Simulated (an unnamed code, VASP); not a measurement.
# Cross-check of In26SnP27 between VASP and the unnamed code

Aim: how closely do two programs agree when they are given the same cell, functional and k mesh? The structure shown is the end of the VASP relaxation below.

Program: the unnamed code. Level of theory: plane waves, with VASP 6.6.1 beside it; single point at PBEsol. Results are calculated unless marked as measured.

## (1) The structure

The cell holds 54 atoms: 1 Sn, 26 In and 27 P. Its edges and angles: a = 12.581 Å, b = 12.581 Å, c = 12.581 Å, α = 60.0°, β = 60.0°, γ = 60.0°. It derives from InP. Nearest the centre at fractional (0.000, 0.000, 0.000): Sn1 at 0.01 Å, P52 at 2.56 Å, P48 at 2.57 Å, P36 at 2.57 Å, P54 at 2.57 Å, In19 at 4.20 Å, In2 at 4.20 Å, In10 at 4.20 Å.

## (2) VASP: relaxation, PBEsol

This run makes the geometry at which the two programs are then compared.

Lines of VASP's logs that name or quote its potential files are left out.

INCAR

```
SYSTEM = In26SnP27
PREC = Normal
ENCUT = 300
EDIFF = 1E-05
NELM = 120
ISMEAR = 0
SIGMA = 0.05
LREAL = Auto
ALGO = Fast
GGA = PS
NBANDS = 152
ISPIN = 2
MAGMOM = 0.6 0 0 0 0 0 0 0 0 0 0 0 0 0 0 0 0 0 0 0 0 0 0 0 0 0 0 0 0 0 0 0 0 0 0 0.6 0 0 0 0 0 0 0 0 0 0 0 0.6 0 0 0 0.6 0 0
LORBIT = 11
LWAVE = True
LCHARG = .TRUE.
KPAR = 4
NCORE = 2
IBRION = 2
NSW = 50
ISIF = 2
EDIFFG = -0.03
POTIM = 0.4
MAXMIX = 40
ISYM = 0
```

POSCAR

```
In26SnP27
1.0
    0.0000000000      8.8963207311      8.8963207311
    8.8963207311      0.0000000000      8.8963207311
    8.8963207311      8.8963207311      0.0000000000
Sn In P
1 26 27
Direct
    0.0006450800      0.0015145400      0.9989094400
    0.0000000000      0.0000000000      0.3333333300
    0.0000000000      0.0000000000      0.6666666700
    0.0000000000      0.3333333300      0.0000000000
    0.0000000000      0.3333333300      0.3333333300
    0.0000000000      0.3333333300      0.6666666700
    0.0000000000      0.6666666700      0.0000000000
    0.0000000000      0.6666666700      0.3333333300
    0.0000000000      0.6666666700      0.6666666700
    0.3333333300      0.0000000000      0.0000000000
    0.3333333300      0.0000000000      0.3333333300
    0.3333333300      0.0000000000      0.6666666700
    0.3333333300      0.3333333300      0.0000000000
    0.3333333300      0.3333333300      0.3333333300
    0.3333333300      0.3333333300      0.6666666700
    0.3333333300      0.6666666700      0.0000000000
    0.3333333300      0.6666666700      0.3333333300
    0.3333333300      0.6666666700      0.6666666700
    0.6666666700      0.0000000000      0.0000000000
    0.6666666700      0.0000000000      0.3333333300
    0.6666666700      0.0000000000      0.6666666700
    0.6666666700      0.3333333300      0.0000000000
    0.6666666700      0.3333333300      0.3333333300
    0.6666666700      0.3333333300      0.6666666700
    0.6666666700      0.6666666700      0.0000000000
    0.6666666700      0.6666666700      0.3333333300
    0.6666666700      0.6666666700      0.6666666700
    0.2500000000      0.2500000000      0.2500000000
    0.2500000000      0.2500000000      0.5833333300
    0.2500000000      0.2500000000      0.9166666700
    0.2500000000      0.5833333300      0.2500000000
    0.2500000000      0.5833333300      0.5833333300
    0.2500000000      0.5833333300      0.9166666700
    0.2500000000      0.9166666700      0.2500000000
    0.2500000000      0.9166666700      0.5833333300
    0.2520036500      0.9167572000      0.9122584200
    0.5833333300      0.2500000000      0.2500000000
    0.5833333300      0.2500000000      0.5833333300
    0.5833333300      0.2500000000      0.9166666700
    0.5833333300      0.5833333300      0.2500000000
    0.5833333300      0.5833333300      0.5833333300
    0.5833333300      0.5833333300      0.9166666700
    0.5833333300      0.9166666700      0.2500000000
    0.5833333300      0.9166666700      0.5833333300
    0.5833333300      0.9166666700      0.9166666700
    0.9166666700      0.2500000000      0.2500000000
    0.9166666700      0.2500000000      0.5833333300
    0.9172234400      0.2507339600      0.9173617400
    0.9166666700      0.5833333300      0.2500000000
    0.9166666700      0.5833333300      0.5833333300
    0.9166666700      0.5833333300      0.9166666700
    0.9150037000      0.9133206800      0.2516240800
    0.9166666700      0.9166666700      0.5833333300
    0.9210736000      0.9112562200      0.9139898400
```

KPOINTS

```
Automatic mesh
0
Gamma
2 2 2
0 0 0
```

The projector-augmented-wave data sets are Sn, In and P (PBE family, release 64).

On the command line:

```console
$ mpirun -np 8 vasp_std
```

Numbers of over 12 decimals in the logs are rounded to 6 here.

Log:

```text
[banner, memory and clock lines left out]
running    8 mpi-ranks, on    1 nodes
[...]
|                                                                             |
|               ----> ADVICE to this user running VASP <----                  |
|                                                                             |
|     You enforced a specific xc type in the INCAR file but a different       |
|     [... a line on the potential file left out ...]
|     I HOPE YOU KNOW WHAT YOU ARE DOING!                                     |
|                                                                             |

 LDA part: xc-table for (Slater+PW92), standard interpolation
 POSCAR, INCAR and KPOINTS ok, starting setup
[...]
entering main loop
       N       E                     dE             d eps       ncg     rms          rms(c)
DAV:   1     0.650726480327E+03    0.65073E+03   -0.55316E+04  4864   0.730E+02
DAV:   2    -0.182541800150E+03   -0.83327E+03   -0.79720E+03  5872   0.149E+02
[...]
RMM:  14    -0.244605451230E+03   -0.22424E-06   -0.25671E-04  5461   0.303E-02    0.795E-02
RMM:  15    -0.244605428232E+03    0.22998E-04   -0.23864E-04  4876   0.236E-02    0.315E-02
RMM:  16    -0.244605433299E+03   -0.50668E-05   -0.36816E-05  4006   0.118E-02
   1 F= -.24460543E+03 E0= -.24459904E+03  d E =-.244605E+03  mag=     0.0017
[... from here on, the cycles between the ionic steps are left out ...]
   2 F= -.24466974E+03 E0= -.24466287E+03  d E =-.643090E-01  mag=     0.0015
   3 F= -.24468265E+03 E0= -.24467561E+03  d E =-.772189E-01  mag=     0.0002
   4 F= -.24468273E+03 E0= -.24467568E+03  d E =-.772948E-01  mag=     0.0000
   5 F= -.24468610E+03 E0= -.24467904E+03  d E =-.336869E-02  mag=    -0.0003
   6 F= -.24468820E+03 E0= -.24468113E+03  d E =-.547347E-02  mag=    -0.0006
   7 F= -.24468820E+03 E0= -.24468112E+03  d E =-.546769E-02  mag=    -0.0004
   8 F= -.24468820E+03 E0= -.24468113E+03  d E =-.547179E-02  mag=    -0.0003
   9 F= -.24468892E+03 E0= -.24468184E+03  d E =-.716675E-03  mag=     0.0001
 trial-energy change:   -0.000717  1 .order   -0.000718   -0.000945   -0.000492
 step:   3.1387(harm=  3.1387)  dis= 0.00359  next Energy=  -244.689185 (dE=-0.985E-03)
 reached required accuracy - stopping structural energy minimisation
 writing wavefunctions
```

Hardware: 8 MPI ranks of Intel Xeon Platinum 8488C (Sapphire Rapids), shared host.

From OUTCAR (step 2):

```text
  FREE ENERGIE OF THE ION-ELECTRON SYSTEM (eV)
  ---------------------------------------------------
  free  energy   TOTEN  =      -244.6889165273 eV

  energy  without entropy=     -244.6747585446  energy(sigma->0) =     -244.68183754

 reached required accuracy - stopping structural energy minimisation

 magnetization (x)
# of ion       s       p       d       tot
------------------------------------------
    1       -0.000   0.000  -0.000   0.000
    2       -0.000  -0.000   0.000  -0.000
    3       -0.000  -0.000   0.000  -0.000
    4       -0.000  -0.000   0.000  -0.000
    5       -0.000   0.000   0.000   0.000
    6       -0.000  -0.000   0.000  -0.000
    7       -0.000  -0.000   0.000  -0.000
    8       -0.000  -0.000   0.000  -0.000
    9       -0.000  -0.000   0.000  -0.000
   10       -0.000  -0.000   0.000  -0.000
   11       -0.000   0.000  -0.000   0.000
   12       -0.000  -0.000   0.000  -0.000
   13       -0.000   0.000  -0.000   0.000
[...]
--------------------------------------------------
tot         -0.000   0.000   0.000  -0.000

[... 1 further part left out ...]
```

The data sets Sn and In keep the semicore shell frozen, which is cheaper and a little less accurate.

(Part 1 of 2 ends here.)

[Lines on the potential files, build, host, timing and source positions are cut from VASP's logs without a mark.]

[Logs are printed without paths, hosts, clocks, repeated set-up lines and the standing remarks that a program may print on its own settings, such as how far it seeks lower states.]

[Hosts, paths, dates, database ids (printed as entryN), source tags and the programs' standing remarks are cut or masked in the printed files.]
